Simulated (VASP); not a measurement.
# B2Ru (Pmmn) in VASP: a series of runs

Runs on B2Ru. Level: r2SCAN. Tasks: single point.

Program: VASP 6.6.1. These are calculated values, not measurements. Logs are shortened: lines on timing, memory, paths and dates and some standing lists are left out, and cuts for length are marked.

### Step 1. The cell of the first run

Symmetry: Pmmn, No. 59, orthorhombic system. The conventional cell has a = 2.720 Å, b = 4.453 Å, c = 3.907 Å, α = 90.00°, β = 90.00°, γ = 90.00°. B (site symmetry m) has 3 B at 1.73 to 1.79 Å and 4 Ru at 2.10 to 2.17 Å within 2.3 Å. Within 2.9 Å of Ru (site symmetry mm2) lie 8 B at 2.10 to 2.17 Å and 6 Ru at 2.72 to 2.85 Å.

### Step 2. Single point, r2SCAN (7.89 Å³/atom)

POSCAR reads:

```
B2Ru
1.0
    2.7201798080      0.0000000000      0.0000000000
    0.0000000000      4.4531219937      0.0000000000
    0.0000000000      0.0000000000      3.9071959700
B Ru
4 2
Direct
    0.0000000000      0.8056000897      0.3643499631
    0.0000000000      0.1943999103      0.3643499631
    0.5000000000      0.3056000897      0.6356500369
    0.5000000000      0.6943999103      0.6356500369
    0.0000000000      0.0000000000      0.8540639143
    0.5000000000      0.5000000000      0.1459360857
```

INCAR.step1 reads:

```
  PREC = Accurate
  ENCUT = 520
  ISMEAR = 0
  SIGMA = 0.1
  LREAL = False
  LASPH = True
  NELM = 100
  NBANDS = 29
  GGA = PE
  ALGO = Normal
  EDIFF = 1E-4
  LWAVE = True
  LCHARG = False
```

INCAR.step2 reads:

```
  PREC = Accurate
  ENCUT = 520
  EDIFF = 1E-7
  ISMEAR = 0
  SIGMA = 0.1
  LREAL = False
  LASPH = True
  NELM = 100
  ALGO = Normal
  ISIF = 2
  LWAVE = False
  LCHARG = False
  METAGGA = R2SCAN
  LMIXTAU = True
  NBANDS = 29
  ISTART = 1
```

KPOINTS reads:

```
Automatic mesh
0
Gamma
  12 8 10
```

Potentials or basis: VASP PAW PBE potentials, release 64 (B, Ru_pv).

Started as:

```console
cat potpaw_PBE.64/B/POTCAR potpaw_PBE.64/Ru_pv/POTCAR > POTCAR
cp INCAR.step1 INCAR
mpirun -np 1 vasp_std > vasp.out
cp INCAR.step2 INCAR
mpirun -np 1 vasp_std > vasp.out
```

OUTCAR:

```text
PREC = Accurate
   ENCUT = 520
   EDIFF = 1E-7
   ISMEAR = 0
   LREAL = False
   LASPH = True
   NELM = 100
   ISIF = 2
   METAGGA = R2SCAN
   ISTART = 1

 ion  position               nearest neighbor table
   1  0.000  0.806  0.364-   2 1.73   4 1.79   4 1.79   5 2.10   6 2.10   6 2.10   5 2.17
   2  0.000  0.194  0.364-   1 1.73   3 1.79   3 1.79   5 2.10   6 2.10   6 2.10   5 2.17
   3  0.500  0.306  0.636-   4 1.73   2 1.79   2 1.79   6 2.10   5 2.10   5 2.10   6 2.17
   4  0.500  0.694  0.636-   3 1.73   1 1.79   1 1.79   6 2.10   5 2.10   5 2.10   6 2.17
   5  0.000  0.000  0.854-   1 2.10   2 2.10   3 2.10   4 2.10   3 2.10   4 2.10   1 2.17   2 2.17
                             6 2.85   6 2.85   6 2.85   6 2.85
   6  0.500  0.500  0.146-   3 2.10   4 2.10   1 2.10   2 2.10   1 2.10   2 2.10   3 2.17   4 2.17
                             5 2.85   5 2.85   5 2.85   5 2.85

  LATTYP: Found a simple orthorhombic cell.
 ALAT       =     2.7201798080
 B/A-ratio  =     1.4363741538
 C/A-ratio  =     1.6370689837

  Lattice vectors:

 A1 = (  -2.7201798080,   0.0000000000,   0.0000000000)
 A2 = (   0.0000000000,   0.0000000000,   3.9071959700)
 A3 = (   0.0000000000,   4.4531219937,   0.0000000000)

Analysis of symmetry for initial positions (statically):
=====================================================================
 Subroutine PRICEL returns:
 Original cell was already a primitive cell.

 Routine SETGRP: Setting up the symmetry group for a
 simple orthorhombic supercell.

 Subroutine GETGRP returns: Found  8 space group operations
 (whereof  4 operations were pure point group operations)
 out of a pool of  8 trial point group operations.

The static configuration has the point symmetry C_2v.
 The point group associated with its full space group is D_2h.

Analysis of symmetry for dynamics (positions and initial velocities):
=====================================================================
 Subroutine PRICEL returns:
 Original cell was already a primitive cell.

 Routine SETGRP: Setting up the symmetry group for a
 simple orthorhombic supercell.

 Subroutine GETGRP returns: Found  8 space group operations
 (whereof  4 operations were pure point group operations)
 out of a pool of  8 trial point group operations.

The dynamic configuration has the point symmetry C_2v.
 The point group associated with its full space group is D_2h.

 Subroutine INISYM returns: Found  8 space group operations
 (whereof  4 operations are pure point group operations),
 and found     1 'primitive' translations

----------------------------------------------------------------------------------------

                                     Primitive cell

  volume of cell :      47.3290

  direct lattice vectors                    reciprocal lattice vectors
     2.720179808  0.000000000  0.000000000     0.367622757  0.000000000  0.000000000
     0.000000000  4.453121994  0.000000000     0.000000000  0.224561555  0.000000000
     0.000000000  0.000000000  3.907195970     0.000000000  0.000000000  0.255938020

  length of vectors
     2.720179808  4.453121994  3.907195970     0.367622757  0.224561555  0.255938020

  position of ions in fractional coordinates (direct lattice)
     0.000000000  0.805600090  0.364349963
     0.000000000  0.194399910  0.364349963
     0.500000000  0.305600090  0.635650037
     0.500000000  0.694399910  0.635650037
     0.000000000  0.000000000  0.854063914
     0.500000000  0.500000000  0.145936086

  ion indices of the primitive-cell ions
   primitive index   ion index
                 1           1
                 2           2
                 3           3
                 4           4
                 5           5
                 6           6

----------------------------------------------------------------------------------------

 KPOINTS: Automatic mesh

Automatic generation of k-mesh.
 Grid dimensions read from file:
 generate k-points for:   12    8   10

 Generating k-lattice:

  Cartesian coordinates                     Fractional coordinates (reciprocal lattice)
     0.030635230  0.000000000  0.000000000     0.083333333  0.000000000  0.000000000
     0.000000000  0.028070194  0.000000000     0.000000000  0.125000000  0.000000000
     0.000000000  0.000000000  0.025593802     0.000000000  0.000000000  0.100000000

  Length of vectors
     0.030635230  0.028070194  0.025593802

  Shift w.r.t. Gamma in fractional coordinates (k-lattice)
     0.000000000  0.000000000  0.000000000

 Subroutine IBZKPT returns following result:
 ===========================================

 Found    210 irreducible k-points:

 Following reciprocal coordinates:
            Coordinates               Weight
  0.000000  0.000000  0.000000      1.000000
  0.083333  0.000000  0.000000      2.000000
  0.166667  0.000000  0.000000      2.000000
  0.250000  0.000000  0.000000      2.000000
  0.333333  0.000000  0.000000      2.000000
  0.416667  0.000000  0.000000      2.000000
[... 16 lines left out ...]
  0.083333  0.375000  0.000000      4.000000
  0.166667  0.375000  0.000000      4.000000
 [... further k-points ...]
   k-points           NKPTS =    210   k-points in BZ     NKDIM =    210   number of bands    NBANDS=     29
   number of dos      NEDOS =    301   number of ions     NIONS =      6
   total plane-waves  NPLWV =  21600
   dimension x,y,z NGX =    20 NGY =   36 NGZ =   30
   dimension x,y,z NGXF=    40 NGYF=   72 NGZF=   60
   ions per type =               4   2
   NGX,Y,Z   is equivalent  to a cutoff of  12.22, 13.44, 12.76 a.u.
   NGXF,Y,Z  is equivalent  to a cutoff of  24.45, 26.88, 25.53 a.u.
 SYSTEM =  unknown system
   PREC   = accura    normal or accurate (medium, high low for compatibility)
   ISTART =      1    job   : 0-new  1-cont  2-samecut
   ICHARG =      0    charge: 1-file 2-atom 10-const
   ISPIN  =      1    spin polarized calculation?
   LNONCOLLINEAR =      F non collinear calculations
   LSORBIT =      F    spin-orbit coupling
   LASPH  =      T    aspherical Exc in radial PAW
   ENCUT  =  520.0 eV  38.22 Ry    6.18 a.u.   5.06  8.28  7.26*2*pi/ulx,y,z
   NELM   =    100;   NELMIN=  2; NELMDL=  0     # of ELM steps
   EDIFF  = 0.1E-06   stopping-criterion for ELM
   LREAL  =      F    real-space projection
   EDIFFG = 0.1E-05   stopping-criterion for IOM
   NSW    =      0    number of steps for IOM
   IBRION =     -1    ionic relax: 0-MD 1-quasi-New 2-CG
   NFREE  =      0    steps in history (QN), initial steepest desc. (CG)
   ISIF   =      2    stress and relaxation
   ISYM   =      2    0-nonsym 1-usesym 2-fastsym
   POTIM  = 0.5000    time-step for ionic-motion
   TEBEG  =    0.0;   TEEND  =   0.0 temperature during run
   PSTRESS=    0.0 pullay stress
   NELECT =      40.0000    total number of electrons
   NUPDOWN=      -1.0000    fix difference up-down
   EMIN   =  10.00;   EMAX   =-10.00  energy-range for DOS
   EFERMI =   0.00;   METHOD = LEGACY
   ISMEAR =     0;   SIGMA  =   0.10  broadening in eV -4-tet -1-fermi 0-gaus
   EFERMI_NEDOS =   21; number of points for ismear=-14 and -15
   IALGO  =     38    algorithm
   IMIX   =      4    mixing-type and parameters
     AMIX     =   0.40;   BMIX     =  1.00
     AMIX_MAG =   1.60;   BMIX_MAG =  1.00
  volume/ion in A,a.u.               =       7.89        53.23
  Fermi-wavevector in a.u.,A,eV,Ry     =   1.547815  2.924946 32.595899  2.395731
  Thomas-Fermi vector in A             =   2.652854
   LORBIT       =      0    0 simple, 1 ext, 2 COOP (PROOUT), +10 PAW based schemes
   METAGGA = R2SCAN    functional components
   LHFCALC =     F    Hartree Fock is set to
   AEXX    =    0.0000 exact exchange contribution
   IVDW    =     0    specifies the selected vdW correction
   LEPSILON=     F    determine dielectric tensor
   LRPA    =     F    only Hartree local field effects (RPA)
 non-spin polarized calculation
 Gauss-broadening in eV      SIGMA  =   0.10
  energy-cutoff  :      520.00
  volume of cell :       47.33
 maximum number of plane-waves:      1298
   NGX = 11   NGY = 17   NGZ = 15

 number of electron      40.0000002 magnetization

 Free energy of the ion-electron system (eV)
  ---------------------------------------------------
  ext. energy  EPLUGINS =         0.00000000
  ---------------------------------------------------
  free energy    TOTEN  =       -81.17052773 eV

  energy without entropy =      -81.16384379  energy(sigma->0) =      -81.16718576

 E-fermi :  12.6260     XC(G=0): -14.9606

 val. band max:       12.6193925651   @ k =   0.2500   0.0000   0.3000
 cond. band min:      12.6354211114   @ k =   0.4167   0.1250   0.5000
 fundamental gap:      0.0160285463
 Fermi energy:        12.6260026527

 k-point     1 :       0.0000    0.0000    0.0000
  band No.  band energies     occupation
      1     -33.0787      2.00000
      2     -33.0187      2.00000
      3     -32.9407      2.00000
      4     -32.5086      2.00000
      5     -32.4273      2.00000
      6     -32.3128      2.00000
[... 21 lines left out ...]
     28      20.5394      0.00000
     29      20.5703      0.00000

 k-point     2 :       0.0833    0.0000    0.0000
  band No.  band energies     occupation
      1     -33.0738      2.00000
      2     -33.0166      2.00000
      3     -32.9289      2.00000
      4     -32.5112      2.00000
      5     -32.4636      2.00000
      6     -32.3542      2.00000
[... 21 lines left out ...]
     28      20.5392      0.00000
     29      20.9523      0.00000

 k-point     3 :       0.1667    0.0000    0.0000
  band No.  band energies     occupation
      1     -33.0606      2.00000
      2     -33.0118      2.00000
      3     -32.8950      2.00000
      4     -32.5608      2.00000
      5     -32.5199      2.00000
      6     -32.4663      2.00000
[... 638 lines left out ...]
      5     -32.4260      2.00000
      6     -32.3828      2.00000
[... 21 lines left out ...]
     28      20.5427      0.00000
     29      21.3245      0.00000

 k-point    24 :       0.1667    0.3750    0.0000
  band No.  band energies     occupation
      1     -33.0642      2.00000
      2     -33.0548      2.00000
      3     -32.7734      2.00000
      4     -32.6491      2.00000
      5     -32.5110      2.00000
      6     -32.4650      2.00000
[... 21 lines left out ...]
     28      20.5422      0.00000
     29      20.7342      0.00000

 [... further k-points ...]

------------------------ aborting loop because EDIFF is reached ----------------------------------------

  FORCE on cell =-STRESS in cart. coord.  units (eV):
  Direction    XX          YY          ZZ          XY          YZ          ZX
  --------------------------------------------------------------------------------------
  -------------------------------------------------------------------------------------
  Total       14.7771309     14.7721799     14.7126577      0.0000000      0.0000000      0.0000000
  in kB      500.2341125    500.0665115    498.0515698      0.0000000      0.0000000      0.0000000
  external PRESSURE =     499.4507313 kB  Pullay stress =       0.0000000 kB

 VOLUME and BASIS-vectors are now :
 -----------------------------------------------------------------------------
  energy-cutoff  :      520.00
  volume of cell :       47.33
      direct lattice vectors                 reciprocal lattice vectors
     2.720179808  0.000000000  0.000000000     0.367622757  0.000000000  0.000000000
     0.000000000  4.453121994  0.000000000     0.000000000  0.224561555  0.000000000
     0.000000000  0.000000000  3.907195970     0.000000000  0.000000000  0.255938020

 POSITION                                       TOTAL-FORCE (eV/Angst)
 -----------------------------------------------------------------------------------
      0.00000      3.58744      1.42359         0.000000      0.012627      0.006050
      0.00000      0.86569      1.42359         0.000000     -0.012627      0.006050
      1.36009      1.36087      2.48361        -0.000000      0.012627     -0.006050
      1.36009      3.09225      2.48361        -0.000000     -0.012627     -0.006050
      0.00000      0.00000      3.33700         0.000000      0.000000      0.031953
      1.36009      2.22656      0.57020         0.000000      0.000000     -0.031953
 -----------------------------------------------------------------------------------
    total drift:                               -0.000000      0.000000      0.000000

  FREE ENERGIE OF THE ION-ELECTRON SYSTEM (eV)
  ---------------------------------------------------
  free  energy   TOTEN  =       -81.1705277297 eV

  energy  without entropy=      -81.1638437942  energy(sigma->0) =      -81.16718576
```

It took 13 min on 1 thread of Oxide Virtual Turin-like, shared host; peak memory 0.31 GiB.

What came out:

```yaml
Free_energy: -81.1705 eV
Pressure: 49.9 GPa
Largest_force: 0.032 eV/Å
Band_gap_on_the_k_mesh: zero (bands 20 and 21 overlap by 1.90 eV)
```

Forces on the atoms (eV/Å):
```
B    0.000  0.013  0.006
B    0.000 -0.013  0.006
B    0.000  0.013 -0.006
B    0.000 -0.013 -0.006
Ru   0.000  0.000  0.032
Ru   0.000  0.000 -0.032
```

Caveat: the cell stands under pressure; the PAW data sets were made with another functional, which shifts forces and pressure a little.

### Step 3. Single point, r2SCAN (8.16 Å³/atom)

This run uses another cell than the first one, of 8.16 Å³/atom.

POSCAR reads:

```
B2Ru
1.0
    2.7587722316      0.0000000000      0.0000000000
    0.0000000000      4.5018012418      0.0000000000
    0.0000000000      0.0000000000      3.9407960325
B Ru
4 2
Direct
    0.0000000000      0.8051594722      0.3637516564
    0.0000000000      0.1948405278      0.3637516564
    0.5000000000      0.3051594722      0.6362483436
    0.5000000000      0.6948405278      0.6362483436
    0.0000000000      0.0000000000      0.8522755516
    0.5000000000      0.5000000000      0.1477244484
```

INCAR.step1 reads:

```
SYSTEM = B2Ru
PREC = Accurate
ENCUT = 520
ISMEAR = 0
SIGMA = 0.1
LREAL = .FALSE.
LASPH = .TRUE.
NELM = 100
NBANDS = 29
GGA = PE
ALGO = Normal
EDIFF = 1E-4
LWAVE = .TRUE.
LCHARG = .FALSE.
```

INCAR.step2 reads:

```
SYSTEM = B2Ru
PREC = Accurate
ENCUT = 520
EDIFF = 1E-6
ISMEAR = 0
SIGMA = 0.1
LREAL = .FALSE.
LASPH = .TRUE.
NELM = 100
ALGO = Normal
ISIF = 2
LWAVE = .FALSE.
LCHARG = .FALSE.
METAGGA = R2SCAN
LMIXTAU = .TRUE.
NBANDS = 29
ISTART = 1
```

KPOINTS reads:

```
regular mesh
0
G
  12 8 10
  0 0 0
```

Potentials or basis: VASP PAW PBE potentials, release 64 (B, Ru_pv).

Started as:

```console
cat potpaw_PBE.64/B/POTCAR potpaw_PBE.64/Ru_pv/POTCAR > POTCAR
cp INCAR.step1 INCAR
mpirun -np 1 vasp_std > vasp.out
cp INCAR.step2 INCAR
mpirun -np 1 vasp_std > vasp.out
```

Run time: 14 min. Hardware: 1 thread of Oxide Virtual Turin-like, shared host; peak memory 0.32 GiB.

The run converged. Its results:

- Free energy: -81.5949 eV
- Pressure: 34.6 GPa
- Largest force: 0.026 eV/Å
- Band gap on the k mesh: zero (bands 20 and 21 overlap by 1.78 eV)

Forces in eV/Å, atoms in the order of the input:
```
B    0.000  0.011  0.007
B    0.000 -0.011  0.007
B    0.000  0.011 -0.007
B    0.000 -0.011 -0.007
Ru   0.000  0.000  0.026
Ru   0.000  0.000 -0.026
```

Stress tensor (GPa, compression positive):
```
34.61  0.00  0.00
 0.00 34.62  0.00
 0.00  0.00 34.43
```

Levels at points of the mesh, in eV from the Fermi level:
```tsv
k point	band 18	band 19	band 20	band 21	band 22	band 23
(0.00, 0.00, 0.00)	-2.57	-2.14	-1.25	-0.01	2.04	4.53
(0.50, 0.00, 0.00)	-2.62	0.79	0.79	2.01	2.01	2.06
(0.00, 0.50, 0.00)	-3.43	-2.64	-2.64	2.59	2.59	2.89
(0.50, 0.50, 0.00)	-4.36	-0.38	-0.38	1.83	1.83	4.00
(0.00, 0.00, 0.50)	-2.72	-2.29	-2.21	-0.66	0.69	3.28
(0.50, 0.00, 0.50)	-3.54	-0.28	-0.28	-0.18	-0.18	1.45
(0.00, 0.50, 0.50)	-3.21	-1.58	-1.58	0.44	0.44	3.07
(0.50, 0.50, 0.50)	-3.66	-2.86	-2.86	1.19	1.19	1.21
```

Caveat: the cell stands under pressure; the PAW data sets were made with another functional, which shifts forces and pressure a little.

### Step 4. Single point, r2SCAN (9.50 Å³/atom)

This run uses another cell than the first one, of 9.50 Å³/atom.

POSCAR reads:

```
B2Ru
1.0
    2.9408983244      0.0000000000      0.0000000000
    0.0000000000      4.7269493216      0.0000000000
    0.0000000000      0.0000000000      4.1009987478
B Ru
4 2
Direct
    0.0000000000      0.8033121402      0.3622169691
    0.0000000000      0.1966878598      0.3622169691
    0.5000000000      0.3033121402      0.6377830309
    0.5000000000      0.6966878598      0.6377830309
    0.0000000000      0.0000000000      0.8426226704
    0.5000000000      0.5000000000      0.1573773296
```

INCAR.step1 reads:

```
PREC = Accurate ; ENCUT = 520
ISMEAR = 0 ; SIGMA = 0.1
LREAL = F ; LASPH = T
NELM = 100 ; NBANDS = 29
GGA = PE ; ALGO = Normal
EDIFF = 1E-4 ; LWAVE = T
LCHARG = F
```

INCAR.step2 reads:

```
PREC = Accurate ; ENCUT = 520
EDIFF = 1E-6 ; ISMEAR = 0
SIGMA = 0.1 ; LREAL = F
LASPH = T ; NELM = 100
ALGO = Normal ; ISIF = 2
LWAVE = F ; LCHARG = T
METAGGA = R2SCAN ; LMIXTAU = T
LELF = T ; LVHAR = T
NBANDS = 29 ; ISTART = 1
```

KPOINTS reads:

```
regular mesh
0
Gamma
  12 8 10
```

Started as:

```console
cat potpaw_PBE.64/B/POTCAR potpaw_PBE.64/Ru_pv/POTCAR > POTCAR
cp INCAR.step1 INCAR
mpirun -np 1 vasp_std > vasp.out
cp INCAR.step2 INCAR
mpirun -np 1 vasp_std > vasp.out
```

Wall time 20 min (1 thread of Oxide Virtual Turin-like, shared host); peak memory 0.35 GiB.

It converged, with:

```yaml
Free_energy: -81.9398 eV
Pressure: -14.6 GPa
Largest_force: 0.013 eV/Å
Band_gap_on_the_k_mesh: zero (bands 20 and 21 overlap by 1.31 eV)
```

Forces on the atoms (eV/Å):
```
B    0.000  0.000  0.013
B    0.000  0.000  0.013
B    0.000  0.000 -0.013
B    0.000  0.000 -0.013
Ru   0.000  0.000  0.012
Ru   0.000  0.000 -0.012
```

Stress tensor (GPa, compression positive):
```
-14.62   0.00   0.00
  0.00 -14.54   0.00
  0.00   0.00 -14.73
```

Levels at points of the mesh, in eV from the Fermi level:
| k point | band 17 | band 18 | band 19 | band 20 | band 21 | band 22 | band 23 | band 24 |
| --- | --- | --- | --- | --- | --- | --- | --- | --- |
| (0.00, 0.00, 0.00) | -2.84 | -2.13 | -1.78 | -1.24 | 0.12 | 1.86 | 3.89 | 4.23 |
| (0.50, 0.00, 0.00) | -2.20 | -2.20 | 0.45 | 0.45 | 1.74 | 1.74 | 1.74 | 1.74 |
| (0.00, 0.50, 0.00) | -2.74 | -2.74 | -2.24 | -2.24 | 2.37 | 2.37 | 2.68 | 2.68 |
| (0.50, 0.50, 0.00) | -3.50 | -3.50 | -0.29 | -0.29 | 1.43 | 1.43 | 3.36 | 3.36 |
| (0.00, 0.00, 0.50) | -2.60 | -2.59 | -1.91 | -1.73 | -0.56 | 1.15 | 2.86 | 4.27 |
| (0.50, 0.00, 0.50) | -2.84 | -2.84 | -0.14 | -0.14 | -0.08 | -0.08 | 0.96 | 0.96 |
| (0.00, 0.50, 0.50) | -2.56 | -2.56 | -1.40 | -1.40 | 0.45 | 0.45 | 2.82 | 2.82 |
| (0.50, 0.50, 0.50) | -3.15 | -3.15 | -2.46 | -2.46 | 0.83 | 0.83 | 1.20 | 1.20 |

Caveat: the cell stands under tension; the PAW data sets were made with another functional, which shifts forces and pressure a little.

### Step 5. The runs side by side

| cell | gap on the mesh (eV) | pressure (GPa) | largest force (eV/Å) |
| --- | --- | --- | --- |
| a = 2.720, b = 4.453, c = 3.907 Å, 6 atoms, atomic positions A | none | 49.9 | 0.03 |
| a = 2.759, b = 4.502, c = 3.941 Å, 6 atoms, atomic positions B | none | 34.6 | 0.03 |
| a = 2.941, b = 4.727, c = 4.101 Å, 6 atoms, atomic positions C | none | -14.6 | 0.01 |

Alike in all rows: task single point; level r2SCAN; potentials or basis VASP PAW PBE potentials, release 64 (B, Ru_pv); no spin polarisation; k mesh 12 × 8 × 10; cutoff (eV) 520; smearing gaussian 0.1 eV.

Caveats: the PAW data sets were made with another functional, which shifts forces and pressure a little; the cell stands under pressure (at least some runs); the cell stands under tension (at least some runs).

Total energies depend on the potentials used, so only differences within one code and one set of settings carry meaning.

The gap in the log of VASP goes by the Fermi energy; the results here count the filled bands.